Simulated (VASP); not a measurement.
# NaLiICl (P4/mmm) in VASP: notebook

NaLiICl is run at these levels: PBEsol; tasks: single point.

Everything below comes from runs of VASP 6.6.1. Logs are shortened: lines on timing, memory, paths and dates and some standing lists are left out, and cuts for length are marked.

### 1 The cell of the first run

Symmetry: P4/mmm, No. 123, tetragonal system. The conventional cell has a = 3.928 Å, b = 3.928 Å, c = 6.464 Å, α = 90.00°, β = 90.00°, γ = 90.00°. Within 3.7 Å of Na (site symmetry 4/mmm) lie 4 Cl at 2.78 Å and 2 I at 3.23 Å. Within 3.7 Å of Li (site symmetry 4/mmm) lie 4 I at 2.78 Å and 2 Cl at 3.23 Å. Within 3.7 Å of I (site symmetry 4/mmm) lie 4 Li at 2.78 Å and 2 Na at 3.23 Å. Cl (site symmetry 4/mmm) has 4 Na at 2.78 Å and 2 Li at 3.23 Å within 3.7 Å.

### 2 Single point, PBEsol (strain -0.040 along x and y, +0.040 along z)

INCAR reads:

```
PREC = Accurate
ENCUT = 520
EDIFF = 1E-7
ISMEAR = 0
SIGMA = 0.05
LREAL = False
LASPH = True
NELM = 100
ALGO = Normal
ISIF = 2
LWAVE = False
LCHARG = False
GGA = PS
NBANDS = 20
```

KPOINTS reads:

```
Automatic mesh
0
Gamma
  6 6 4
```

POSCAR reads:

```
NaLiICl
1.0
    3.9279705600      0.0000000000      0.0000000000
    0.0000000000      3.9279705600      0.0000000000
    0.0000000000      0.0000000000      6.4639577600
Na Li I Cl
1 1 1 1
Direct
    0.5000000000      0.5000000000      0.5000000000
    0.0000000000      0.0000000000      0.0000000000
    0.5000000000      0.5000000000      0.0000000000
    0.0000000000      0.0000000000      0.5000000000
```

Potentials or basis: VASP PAW PBE potentials, release 64 (Na_pv, Li_sv, I, Cl).

Run with:

```sh
$ cat potpaw_PBE.64/Na_pv/POTCAR potpaw_PBE.64/Li_sv/POTCAR potpaw_PBE.64/I/POTCAR potpaw_PBE.64/Cl/POTCAR > POTCAR
$ mpirun -np 1 vasp_std > vasp.out
```

OUTCAR:

```text
PREC = Accurate
   ENCUT = 520
   EDIFF = 1E-7
   ISMEAR = 0
   LREAL = False
   LASPH = True
   NELM = 100
   ISIF = 2
   GGA = PS

 ion  position               nearest neighbor table
   1  0.500  0.500  0.500-
   2  0.000  0.000  0.000-   3 2.78   3 2.78   3 2.78   3 2.78
   3  0.500  0.500  0.000-   2 2.78   2 2.78   2 2.78   2 2.78
   4  0.000  0.000  0.500-

  LATTYP: Found a simple tetragonal cell.
 ALAT       =     3.9279705600
 C/A-ratio  =     1.6456227615

  Lattice vectors:

 A1 = (   3.9279705600,   0.0000000000,   0.0000000000)
 A2 = (   0.0000000000,   3.9279705600,   0.0000000000)
 A3 = (   0.0000000000,   0.0000000000,   6.4639577600)

Analysis of symmetry for initial positions (statically):
=====================================================================
 Subroutine PRICEL returns:
 Original cell was already a primitive cell.

 Routine SETGRP: Setting up the symmetry group for a
 simple tetragonal supercell.

 Subroutine GETGRP returns: Found 16 space group operations
 (whereof 16 operations were pure point group operations)
 out of a pool of 16 trial point group operations.

The static configuration has the point symmetry D_4h.

Analysis of symmetry for dynamics (positions and initial velocities):
=====================================================================
 Subroutine PRICEL returns:
 Original cell was already a primitive cell.

 Routine SETGRP: Setting up the symmetry group for a
 simple tetragonal supercell.

 Subroutine GETGRP returns: Found 16 space group operations
 (whereof 16 operations were pure point group operations)
 out of a pool of 16 trial point group operations.

The dynamic configuration has the point symmetry D_4h.

 Subroutine INISYM returns: Found 16 space group operations
 (whereof 16 operations are pure point group operations),
 and found     1 'primitive' translations

----------------------------------------------------------------------------------------

                                     Primitive cell

  volume of cell :      99.7321

  direct lattice vectors                    reciprocal lattice vectors
     3.927970560  0.000000000  0.000000000     0.254584393  0.000000000  0.000000000
     0.000000000  3.927970560  0.000000000     0.000000000  0.254584393  0.000000000
     0.000000000  0.000000000  6.463957760     0.000000000  0.000000000  0.154703981

  length of vectors
     3.927970560  3.927970560  6.463957760     0.254584393  0.254584393  0.154703981

  position of ions in fractional coordinates (direct lattice)
     0.500000000  0.500000000  0.500000000
     0.000000000  0.000000000  0.000000000
     0.500000000  0.500000000  0.000000000
     0.000000000  0.000000000  0.500000000

  ion indices of the primitive-cell ions
   primitive index   ion index
                 1           1
                 2           2
                 3           3
                 4           4

----------------------------------------------------------------------------------------

 KPOINTS: Automatic mesh

Automatic generation of k-mesh.
 Grid dimensions read from file:
 generate k-points for:    6    6    4

 Generating k-lattice:

  Cartesian coordinates                     Fractional coordinates (reciprocal lattice)
     0.042430732  0.000000000  0.000000000     0.166666667  0.000000000  0.000000000
     0.000000000  0.042430732  0.000000000     0.000000000  0.166666667  0.000000000
     0.000000000  0.000000000  0.038675995     0.000000000  0.000000000  0.250000000

  Length of vectors
     0.042430732  0.042430732  0.038675995

  Shift w.r.t. Gamma in fractional coordinates (k-lattice)
     0.000000000  0.000000000  0.000000000

 Subroutine IBZKPT returns following result:
 ===========================================

 Found     30 irreducible k-points:

 Following reciprocal coordinates:
            Coordinates               Weight
  0.000000  0.000000  0.000000      1.000000
  0.166667  0.000000  0.000000      4.000000
  0.333333  0.000000  0.000000      4.000000
  0.500000  0.000000  0.000000      2.000000
  0.166667  0.166667  0.000000      4.000000
  0.333333  0.166667  0.000000      8.000000
[... 16 lines left out ...]
  0.333333  0.000000  0.500000      4.000000
  0.500000  0.000000  0.500000      2.000000
 [... further k-points ...]
   k-points           NKPTS =     30   k-points in BZ     NKDIM =     30   number of bands    NBANDS=     20
   number of dos      NEDOS =    301   number of ions     NIONS =      4
   total plane-waves  NPLWV =  43200
   dimension x,y,z NGX =    30 NGY =   30 NGZ =   48
   dimension x,y,z NGXF=    60 NGYF=   60 NGZF=   96
   ions per type =               1   1   1   1
   NGX,Y,Z   is equivalent  to a cutoff of  12.70, 12.70, 12.35 a.u.
   NGXF,Y,Z  is equivalent  to a cutoff of  25.39, 25.39, 24.69 a.u.
 SYSTEM =  unknown system
   PREC   = accura    normal or accurate (medium, high low for compatibility)
   ISTART =      0    job   : 0-new  1-cont  2-samecut
   ICHARG =      2    charge: 1-file 2-atom 10-const
   ISPIN  =      1    spin polarized calculation?
   LNONCOLLINEAR =      F non collinear calculations
   LSORBIT =      F    spin-orbit coupling
   LASPH  =      T    aspherical Exc in radial PAW
   ENCUT  =  520.0 eV  38.22 Ry    6.18 a.u.   7.30  7.30 12.02*2*pi/ulx,y,z
   NELM   =    100;   NELMIN=  2; NELMDL= -5     # of ELM steps
   EDIFF  = 0.1E-06   stopping-criterion for ELM
   LREAL  =      F    real-space projection
   EDIFFG = 0.1E-05   stopping-criterion for IOM
   NSW    =      0    number of steps for IOM
   IBRION =     -1    ionic relax: 0-MD 1-quasi-New 2-CG
   NFREE  =      0    steps in history (QN), initial steepest desc. (CG)
   ISIF   =      2    stress and relaxation
   ISYM   =      2    0-nonsym 1-usesym 2-fastsym
   POTIM  = 0.5000    time-step for ionic-motion
   TEBEG  =    0.0;   TEEND  =   0.0 temperature during run
   PSTRESS=    0.0 pullay stress
   NELECT =      24.0000    total number of electrons
   NUPDOWN=      -1.0000    fix difference up-down
   EMIN   =  10.00;   EMAX   =-10.00  energy-range for DOS
   EFERMI =   0.00;   METHOD = LEGACY
   ISMEAR =     0;   SIGMA  =   0.05  broadening in eV -4-tet -1-fermi 0-gaus
   EFERMI_NEDOS =   21; number of points for ismear=-14 and -15
   IALGO  =     38    algorithm
   IMIX   =      4    mixing-type and parameters
     AMIX     =   0.40;   BMIX     =  1.00
     AMIX_MAG =   1.60;   BMIX_MAG =  1.00
  volume/ion in A,a.u.               =      24.93       168.26
  Fermi-wavevector in a.u.,A,eV,Ry     =   1.018279  1.924269 14.107783  1.036893
  Thomas-Fermi vector in A             =   2.151728
   LORBIT       =      0    0 simple, 1 ext, 2 COOP (PROOUT), +10 PAW based schemes
   GGA     = PS    functional components
   LHFCALC =     F    Hartree Fock is set to
   AEXX    =    0.0000 exact exchange contribution
   IVDW    =     0    specifies the selected vdW correction
   LEPSILON=     F    determine dielectric tensor
   LRPA    =     F    only Hartree local field effects (RPA)
 non-spin polarized calculation
 Gauss-broadening in eV      SIGMA  =   0.05
  energy-cutoff  :      520.00
  volume of cell :       99.73
 maximum number of plane-waves:      2728
 NGX is ok and might be reduce to    30
   NGX = 15   NGY = 15   NGZ = 25

 number of electron      23.9999990 magnetization

 Free energy of the ion-electron system (eV)
  ---------------------------------------------------
  ext. energy  EPLUGINS =         0.00000000
  ---------------------------------------------------
  free energy    TOTEN  =       -12.90877911 eV

  energy without entropy =      -12.90877911  energy(sigma->0) =      -12.90877911

 E-fermi :   1.4728     XC(G=0):  -8.2552

 val. band max:        1.1867245211   @ k =   0.5000   0.0000   0.5000
 cond. band min:       5.1770697224   @ k =   0.0000   0.0000   0.0000
 fundamental gap:      3.9903452013
 Fermi energy:         1.4727549083

 k-point     1 :       0.0000    0.0000    0.0000
  band No.  band energies     occupation
      1     -43.3799      2.00000
      2     -20.6212      2.00000
      3     -20.5704      2.00000
      4     -20.5704      2.00000
      5     -12.1346      2.00000
      6     -10.4972      2.00000
[... 12 lines left out ...]
     19      10.6653      0.00000
     20      11.5538      0.00000

 k-point     2 :       0.1667    0.0000    0.0000
  band No.  band energies     occupation
      1     -43.3798      2.00000
      2     -20.6209      2.00000
      3     -20.5755      2.00000
      4     -20.5699      2.00000
      5     -12.0916      2.00000
      6     -10.4279      2.00000
[... 12 lines left out ...]
     19      10.5512      0.00000
     20      10.9060      0.00000

 k-point     3 :       0.3333    0.0000    0.0000
  band No.  band energies     occupation
      1     -43.3796      2.00000
      2     -20.6202      2.00000
      3     -20.5855      2.00000
      4     -20.5687      2.00000
      5     -12.0032      2.00000
      6     -10.2801      2.00000
[... 12 lines left out ...]
     19      10.2265      0.00000
     20      11.6126      0.00000

 k-point     4 :       0.5000    0.0000    0.0000
  band No.  band energies     occupation
      1     -43.3795      2.00000
      2     -20.6199      2.00000
      3     -20.5905      2.00000
      4     -20.5681      2.00000
      5     -11.9578      2.00000
      6     -10.2009      2.00000
[... 12 lines left out ...]
     19      10.0804      0.00000
     20      11.9385      0.00000

 k-point     5 :       0.1667    0.1667    0.0000
  band No.  band energies     occupation
      1     -43.3797      2.00000
      2     -20.6205      2.00000
      3     -20.5756      2.00000
      4     -20.5735      2.00000
      5     -12.0543      2.00000
      6     -10.3539      2.00000
[... 12 lines left out ...]
     19      10.6610      0.00000
     20      11.2324      0.00000
[... 353 lines left out ...]
      6     -10.5218      2.00000
[... 12 lines left out ...]
     19      11.5824      0.00000
     20      11.5825      0.00000

 k-point    22 :       0.1667    0.0000    0.5000
  band No.  band energies     occupation
      1     -43.3798      2.00000
      2     -20.6211      2.00000
      3     -20.5755      2.00000
      4     -20.5699      2.00000
      5     -12.0800      2.00000
      6     -10.4449      2.00000
[... 12 lines left out ...]
     19      10.3263      0.00000
     20      11.4896      0.00000

 k-point    23 :       0.3333    0.0000    0.5000
  band No.  band energies     occupation
      1     -43.3796      2.00000
      2     -20.6205      2.00000
      3     -20.5855      2.00000
      4     -20.5687      2.00000
      5     -11.9989      2.00000
      6     -10.2800      2.00000
[... 12 lines left out ...]
     19      10.8237      0.00000
     20      11.1922      0.00000

 k-point    24 :       0.5000    0.0000    0.5000
  band No.  band energies     occupation
      1     -43.3795      2.00000
      2     -20.6202      2.00000
      3     -20.5905      2.00000
      4     -20.5681      2.00000
      5     -11.9574      2.00000
      6     -10.1911      2.00000
[... 12 lines left out ...]
     19      11.0182      0.00000
     20      11.0405      0.00000

 [... further k-points ...]
[... 5 lines left out ...]
  --------------------------------------------------------------------------------------
  -------------------------------------------------------------------------------------
  Total        0.8460277      0.8460277     -0.7927741      0.0000000      0.0000000      0.0000000
  in kB       13.5912759     13.5912759    -12.7357667      0.0000000      0.0000000      0.0000000
  external PRESSURE =       4.8155950 kB  Pullay stress =       0.0000000 kB

 VOLUME and BASIS-vectors are now :
 -----------------------------------------------------------------------------
  energy-cutoff  :      520.00
  volume of cell :       99.73
      direct lattice vectors                 reciprocal lattice vectors
     3.927970560  0.000000000  0.000000000     0.254584393  0.000000000  0.000000000
     0.000000000  3.927970560  0.000000000     0.000000000  0.254584393  0.000000000
     0.000000000  0.000000000  6.463957760     0.000000000  0.000000000  0.154703981

 POSITION                                       TOTAL-FORCE (eV/Angst)
 -----------------------------------------------------------------------------------
      1.96399      1.96399      3.23198         0.000000      0.000000      0.000000
      0.00000      0.00000      0.00000         0.000000      0.000000      0.000000
      1.96399      1.96399      0.00000         0.000000      0.000000      0.000000
      0.00000      0.00000      3.23198         0.000000      0.000000      0.000000
 -----------------------------------------------------------------------------------
    total drift:                                0.000000      0.000000      0.000000

  FREE ENERGIE OF THE ION-ELECTRON SYSTEM (eV)
  ---------------------------------------------------
  free  energy   TOTEN  =       -12.9087791051 eV

  energy  without entropy=      -12.9087791051  energy(sigma->0) =      -12.90877911
```

It took 58 s on 1 thread of Intel Xeon 6975P-C, shared host; peak memory 0.23 GiB.

Results:

- Free energy: -12.9088 eV
- Band gap on the k mesh: 3.99 eV (least direct gap 4.36 eV)

Caveat: the cell differs from its parent crystal (strain -0.040 along x and y, +0.040 along z); the cutoff is under 1.25 times the usual one of these potentials, so pressure, stress and relaxed cells hold a basis-set (Pulay) error; the PAW data sets were made with another functional, which shifts forces and pressure a little; spin-orbit coupling is left out, which moves the levels of the heavy elements. A k mesh can miss the band edges.

### 3 Single point, PBEsol (strain +0.000 along x and y, -0.040 along z)

INCAR reads:

```
SYSTEM = NaLiICl
PREC = Accurate
ENCUT = 520
EDIFF = 1E-7
ISMEAR = 0
SIGMA = 0.05
LREAL = .FALSE.
LASPH = .TRUE.
NELM = 100
ALGO = Normal
ISIF = 2
LWAVE = .FALSE.
LCHARG = .FALSE.
GGA = PS
NBANDS = 20
```

KPOINTS reads:

```
Automatic mesh
0
G
  6 6 4
  0 0 0
```

POSCAR reads:

```
NaLiICl
1.0
    4.0916360000      0.0000000000      0.0000000000
    0.0000000000      4.0916360000      0.0000000000
    0.0000000000      0.0000000000      5.9667302400
Na Li I Cl
1 1 1 1
Direct
    0.5000000000      0.5000000000      0.5000000000
    0.0000000000      0.0000000000      0.0000000000
    0.5000000000      0.5000000000      0.0000000000
    0.0000000000      0.0000000000      0.5000000000
```

Potentials or basis: VASP PAW PBE potentials, release 64 (Na_pv, Li_sv, I, Cl).

Run with:

```sh
$ cat potpaw_PBE.64/Na_pv/POTCAR potpaw_PBE.64/Li_sv/POTCAR potpaw_PBE.64/I/POTCAR potpaw_PBE.64/Cl/POTCAR > POTCAR
$ mpirun -np 1 vasp_std > vasp.out
```

Wall time 52 s (1 thread of Intel Xeon 6975P-C, shared host); peak memory 0.23 GiB.

The run converged. Its results:

| Quantity | Value |
| --- | --- |
| Free energy | -12.9495 eV |
| Band gap on the k mesh | 4.21 eV (least direct gap 4.44 eV) |

Levels at points of the mesh, in eV from the valence-band top:
```
           k point  band 10  band 11  band 12  band 13  band 14  band 15
(0.00, 0.00, 0.00)    -0.28    -0.23    -0.23     4.21     5.42     6.12
(0.50, 0.00, 0.00)    -1.17    -0.97    -0.01     5.84     6.69     7.08
(0.50, 0.50, 0.00)    -1.32    -1.32    -0.78     4.73     6.13     6.15
(0.00, 0.00, 0.50)    -1.02    -0.47    -0.47     5.78     6.45     6.57
(0.50, 0.00, 0.50)    -0.78    -0.52     0.00     4.78     5.43     6.78
(0.50, 0.50, 0.50)    -1.84    -1.39    -1.03     5.69     7.31     7.39
```

Caveat: the cell differs from its parent crystal (strain +0.000 along x and y, -0.040 along z); the cutoff is under 1.25 times the usual one of these potentials, so pressure, stress and relaxed cells hold a basis-set (Pulay) error; the PAW data sets were made with another functional, which shifts forces and pressure a little; spin-orbit coupling is left out, which moves the levels of the heavy elements.

### 4 Single point, PBEsol (strain -0.040 along x and y, +0.080 along z)

INCAR reads:

```
PREC = Accurate
ENCUT = 520
EDIFF = 1E-6
ISMEAR = 0
SIGMA = 0.05
LREAL = False
LASPH = True
NELM = 80
ALGO = Normal
ISIF = 2
LWAVE = False
LCHARG = False
GGA = PS
NBANDS = 20
```

KPOINTS reads:

```
regular mesh
0
Gamma
  6 6 4
```

POSCAR reads:

```
NaLiICl
1.0
    3.9279705600      0.0000000000      0.0000000000
    0.0000000000      3.9279705600      0.0000000000
    0.0000000000      0.0000000000      6.7125715200
Na Li I Cl
1 1 1 1
Direct
    0.5000000000      0.5000000000      0.5000000000
    0.0000000000      0.0000000000      0.0000000000
    0.5000000000      0.5000000000      0.0000000000
    0.0000000000      0.0000000000      0.5000000000
```

Run with:

```sh
$ cat potpaw_PBE.64/Na_pv/POTCAR potpaw_PBE.64/Li_sv/POTCAR potpaw_PBE.64/I/POTCAR potpaw_PBE.64/Cl/POTCAR > POTCAR
$ mpirun -np 1 vasp_std > vasp.out
```

It took 57 s on 1 thread of Intel Xeon 6975P-C, shared host; peak memory 0.24 GiB.

Results (log left out):

* Free energy: -12.8729 eV
* Band gap on the k mesh: 3.85 eV (least direct gap 4.31 eV)

Levels at points of the mesh, in eV from the valence-band top:
```tsv
k point	band 9	band 10	band 11	band 12	band 13	band 14	band 15	band 16
(0.00, 0.00, 0.00)	-1.19	-0.60	-0.51	-0.51	3.85	5.52	6.17	8.37
(0.50, 0.00, 0.00)	-1.58	-1.32	-1.07	0.00	5.58	5.78	6.90	7.02
(0.50, 0.50, 0.00)	-1.91	-1.91	-1.31	-0.81	4.49	5.94	5.94	5.96
(0.00, 0.00, 0.50)	-1.13	-1.13	-0.60	-0.60	5.49	5.75	6.37	7.18
(0.50, 0.00, 0.50)	-1.18	-1.07	-0.91	0.00	4.31	5.44	6.74	6.80
(0.50, 0.50, 0.50)	-2.10	-2.10	-1.32	-0.90	5.03	6.80	6.97	6.97
```

Caveat: the cell differs from its parent crystal (strain -0.040 along x and y, +0.080 along z); the cutoff is under 1.25 times the usual one of these potentials, so pressure, stress and relaxed cells hold a basis-set (Pulay) error; the PAW data sets were made with another functional, which shifts forces and pressure a little; spin-orbit coupling is left out, which moves the levels of the heavy elements. A k mesh can miss the band edges.

### 5 Overview

```tsv
cell	gap on the mesh (eV)
a = 3.928, b = 3.928, c = 6.464 Å, 4 atoms	3.99
a = 4.092, b = 4.092, c = 5.967 Å, 4 atoms	4.21
a = 3.928, b = 3.928, c = 6.713 Å, 4 atoms	3.85
```

Alike in all rows: task single point; level PBEsol; potentials or basis VASP PAW PBE potentials, release 64 (Na_pv, Li_sv, I, Cl); no spin polarisation; k mesh 6 × 6 × 4; cutoff (eV) 520; smearing gaussian 0.05 eV.

Caveats: the cutoff is under 1.25 times the usual one of these potentials, so pressure, stress and relaxed cells hold a basis-set (Pulay) error; the PAW data sets were made with another functional, which shifts forces and pressure a little; spin-orbit coupling is left out, which moves the levels of the heavy elements.

Total energies depend on the potentials used, so only differences within one code and one set of settings carry meaning.
